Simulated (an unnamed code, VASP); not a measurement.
# Cross-check of TlBi2 between VASP and the unnamed code, part 2 of 2

Wanted: the spread between two codes on one cell, functional and k mesh. The cell is taken from a series of VASP runs on this material, whose earlier steps may have relaxed, scaled or displaced it; both programs get it as it stands.

VASP 6.6.1 and the unnamed code.

So far: The structure; the unnamed code: relaxation of cell and atoms, PBEsol, spin-orbit coupling; VASP: relaxation of cell and atoms, PBEsol, spin-orbit coupling.

## (3) VASP: relaxation of cell and atoms, PBEsol, spin-orbit coupling (continued)

Level of this step: PBEsol, spin-orbit coupling; plane waves and PAW (Bi_d, Tl_d) (VASP).

Numbers of over 12 decimals in the logs are rounded to 6 here.

Parts of OUTCAR (step 3):

```text
ion  position               nearest neighbor table
   1  0.333  0.667  0.500-   2 3.28   2 3.28   2 3.28   3 3.68   3 3.68   3 3.68   3 3.68   3 3.68
                             3 3.68
   2  0.667  0.333  0.500-   1 3.28   1 3.28   1 3.28   3 3.68   3 3.68   3 3.68   3 3.68   3 3.68
                             3 3.68
   3  0.000  0.000  0.000-   1 3.68   2 3.68   1 3.68   2 3.68   2 3.68   2 3.68   1 3.68   1 3.68
                             2 3.68   2 3.68   1 3.68   1 3.68

  LATTYP: Found a hexagonal cell.
 ALAT       =     5.6777571328
 C/A-ratio  =     0.5876838830

 Subroutine GETGRP returns: Found 24 space group operations
 (whereof 24 operations were pure point group operations)

The static configuration has the point symmetry D_6h.

 Found     35 irreducible k-points:

   k-points           NKPTS =     35   k-points in BZ     NKDIM =     35   number of bands    NBANDS=     54

   dimension x,y,z NGX =    40 NGY =   40 NGZ =   24
   dimension x,y,z NGXF=    80 NGYF=   80 NGZF=   48

   ENCUT  =  450.0 eV  33.07 Ry    5.75 a.u.   9.82  9.82  5.77*2*pi/ulx,y,z

   NELECT =      43.0000    total number of electrons

 k-points in reciprocal lattice and weights: Automatic mesh
   0.00000000  0.00000000  0.00000000       0.003
   0.16666667  0.00000000  0.00000000       0.021
   0.33333333  0.00000000  0.00000000       0.021
   0.50000000  0.00000000  0.00000000       0.010
   0.16666667  0.16666667  0.00000000       0.021
   0.33333333  0.16666667  0.00000000       0.042
   0.33333333  0.33333333  0.00000000       0.007
   0.00000000  0.00000000  0.12500000       0.007
   0.16666667  0.00000000  0.12500000       0.042
[...]
0.33333333  0.16666667  0.50000000       0.042
   0.33333333  0.33333333  0.50000000       0.007

 average (electrostatic) potential at core
       1-103.3924       2-103.3924       3 -82.3039

 E-fermi :   7.0019

 k-point     1 :       0.0000    0.0000    0.0000
  band No.  band energies     occupation
    ...
     40       4.3059      1.00000
     41       4.5652      1.00000
     42       4.5652      1.00000
     43       5.4564      1.00000
     44       5.4564      1.00000
     45       9.3945     -0.00000
     46       9.3945     -0.00000
     47      12.3866      0.00000
     48      12.3866      0.00000
     49      12.7038      0.00000
    ...

 k-point     2 :       0.1667    0.0000    0.0000
  band No.  band energies     occupation
    ...
     40       3.8358      1.00000
     41       5.8745      1.00000
     42       5.8745      1.00000
     43       6.4291      1.00000
     44       6.4291      1.00000
     45       9.5107     -0.00000
     46       9.5107     -0.00000
     47      11.5167      0.00000
     48      11.5167      0.00000
     49      12.4598      0.00000
    ...

 k-point     3 :       0.3333    0.0000    0.0000
  band No.  band energies     occupation
    ...
     36       0.0155      1.00000
     37       2.5898      1.00000
     38       2.5898      1.00000
     39       4.7646      1.00000
     40       4.7646      1.00000
     41       7.3991     -0.00058
     42       7.3991     -0.00058
     43       8.1248     -0.00000
     44       8.1248     -0.00000
     45       9.3371     -0.00000
    ...

  Total        0.0074613      0.0074613      0.0101991      0.0000000      0.0000000      0.0000000
  in kB        0.1285906      0.1285906      0.1757748      0.0000000      0.0000000      0.0000000
  external PRESSURE =       0.1443186 kB  Pullay stress =       0.0000000 kB

  energy-cutoff  :      450.00
  volume of cell :       92.96
      direct lattice vectors                 reciprocal lattice vectors
     5.673945162  0.000000000 -0.000000000     0.176244213  0.101754644 -0.000000000
    -2.836972581  4.913780650  0.000000000    -0.000000000  0.203509288  0.000000000
     0.000000000  0.000000000  3.334375775     0.000000000  0.000000000  0.299906210

 POSITION                                       TOTAL-FORCE (eV/Angst)
 -----------------------------------------------------------------------------------
     -0.00000      3.27585      1.66719        -0.000000      0.000000      0.000000
      2.83697      1.63793      1.66719         0.000000     -0.000000     -0.000000
      5.67395      0.00000      3.33438         0.000000      0.000000      0.000000
 -----------------------------------------------------------------------------------
    total drift:                                0.000000     -0.000000      0.000000

  FREE ENERGIE OF THE ION-ELECTRON SYSTEM (eV)
  ---------------------------------------------------
  free  energy   TOTEN  =       -13.2224855646 eV

  energy  without entropy=      -13.2203404199  energy(sigma->0) =      -13.22177052

 reached required accuracy - stopping structural energy minimisation

 Spin-Orbit-Coupling matrix elements
 Ion:    1  E_soc:     -1.7048031
 Ion:    2  E_soc:     -1.7048031
 Ion:    3  E_soc:     -0.5672498

 total charge
# of ion       s       p       d       tot
------------------------------------------
    1        1.534   1.316   9.915  12.765
    2        1.534   1.316   9.915  12.765
    3        1.213   0.336   9.642  11.191
--------------------------------------------------
tot          4.280   2.968  29.472  36.720

 magnetization (x)
# of ion       s       p       d       tot
------------------------------------------
    1       -0.000   0.000   0.000  -0.000
    2       -0.000  -0.000   0.000  -0.000
    3        0.000  -0.000   0.000   0.000
--------------------------------------------------
tot         -0.000  -0.000   0.000  -0.000

 magnetization (y)
# of ion       s       p       d       tot
------------------------------------------
    1        0.000   0.000   0.000   0.000
    2       -0.000   0.000   0.000  -0.000
    3        0.000   0.000   0.000   0.000
--------------------------------------------------
tot          0.000   0.000   0.000   0.000

 magnetization (z)
# of ion       s       p       d       tot
------------------------------------------
    1        0.000   0.000   0.000   0.000
    2        0.000   0.000   0.000   0.000
    3        0.000  -0.000   0.000   0.000
--------------------------------------------------
tot          0.000  -0.000   0.000   0.000

[... 3 further parts left out ...]
```

## (4) Differences

Known differences besides the potentials themselves: spin-orbit coupling enters by fully relativistic files in the unnamed code and inside the spheres in VASP; both relaxations stop at a tolerance, which leaves soft axes loose, and VASP keeps its plane-wave basis; the cutoff is 420 eV in the unnamed code and 450 eV in VASP; the unnamed code makes its cores anew for this functional, VASP keeps those of its PBE data sets; the unnamed code adds a Pulay correction to the stress that steers its cell, VASP none. Total energies have different zeros and are not compared.

The two programs side by side:

| quantity | unnamed code | VASP | difference |
| --- | --- | --- | --- |
| volume (Å³) | 93.12 | 92.96 | +0.17 % |
| edge a after relaxation, in the typed setting (Å) | 5.678 | 5.674 | +0.08 % |
| edge c after relaxation, in the typed setting (Å) | 3.335 | 3.334 | +0.01 % |

The walks stopped with 0.00 GPa left in the unnamed code and 0.01 GPa in VASP; each walk ends within a tolerance, so the volume difference is uncertain by about these residues over the bulk modulus, most in soft cells.

## (5) Outcome

| Property | Result |
| --- | --- |
| difference in volume (relaxation of cell and atoms, PBEsol, spin-orbit coupling) | 0.17 % |

In words: The difference in volume is 0.17 % (relaxation of cell and atoms, PBEsol, spin-orbit coupling), within the 1.2 % picked in this series as the mark of a large difference, as far as the stopping tolerances let one tell. Such differences can come from data sets, numerical settings and the points named under the comparisons, not from the functional's error against experiment.

[Lines on the potential files, build, host, timing and source positions are cut from VASP's logs without a mark.]

[Logs are printed without paths, hosts, clocks, repeated set-up lines and the standing remarks that a program may print on its own settings, such as how far it seeks lower states.]

[Hosts, paths, dates, database ids (printed as entryN), source tags and the programs' standing remarks are cut or masked in the printed files.]
